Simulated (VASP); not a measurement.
Sr: single point with PBEsol

Sr:

```
Sr
1.0
     4.23648    0.00000    0.00000
    -2.11824    3.66890    0.00000
     0.00000    0.00000    6.84973
Sr
2
Direct
  0.33333 0.66667 0.25000
  0.66667 0.33333 0.75000
```

This cell differs from its parent crystal: biaxial strain in the a-b plane: +1.0 %, then relaxed in part.

* Program: VASP 6.6.1
* Task: single point
* Functional: PBEsol
* Potentials or basis: VASP PAW PBE potentials, release 64 (Sr_sv)
* Cutoff: 520 eV
* k mesh: 12 × 12 × 8
* Occupations: gaussian, width 0.1 eV
* Spin: no spin polarisation
* Dipole correction: no
* Further INCAR settings: ALGO = Fast; EDIFF = 1e-07; NBANDS = 17

| Property | Result |
| --- | --- |
| Pressure | -0.2 GPa |
| Band gap on the k mesh | zero (bands 10 and 11 overlap by 0.27 eV) |

Stress tensor (GPa, compression positive):
```
-0.27  0.00  0.00
 0.00 -0.27  0.00
 0.00  0.00  0.01
```

Levels at points of the mesh, in eV from the Fermi level:
| k point | band 8 | band 9 | band 10 | band 11 | band 12 | band 13 |
| --- | --- | --- | --- | --- | --- | --- |
| (0.00, 0.00, 0.00) | -18.40 | -3.75 | -1.17 | 0.12 | 2.28 | 2.28 |
| (0.50, 0.00, 0.00) | -18.43 | -1.18 | -0.57 | 0.02 | 0.19 | 1.33 |
| (0.00, 0.00, 0.50) | -18.42 | -2.76 | -2.76 | 1.29 | 1.29 | 2.26 |
| (0.50, 0.00, 0.50) | -18.46 | -0.87 | -0.87 | 0.24 | 0.24 | 1.32 |

It took 2 min on 1 thread of AMD EPYC 9R45 96-Core Processor (Zen 5) (shared host), peak memory 0.29 GiB.

Caveat: the cell differs from its parent crystal (biaxial strain in the a-b plane: +1.0 %, then relaxed in part); the PAW data sets were made with another functional, which shifts forces and pressure a little.
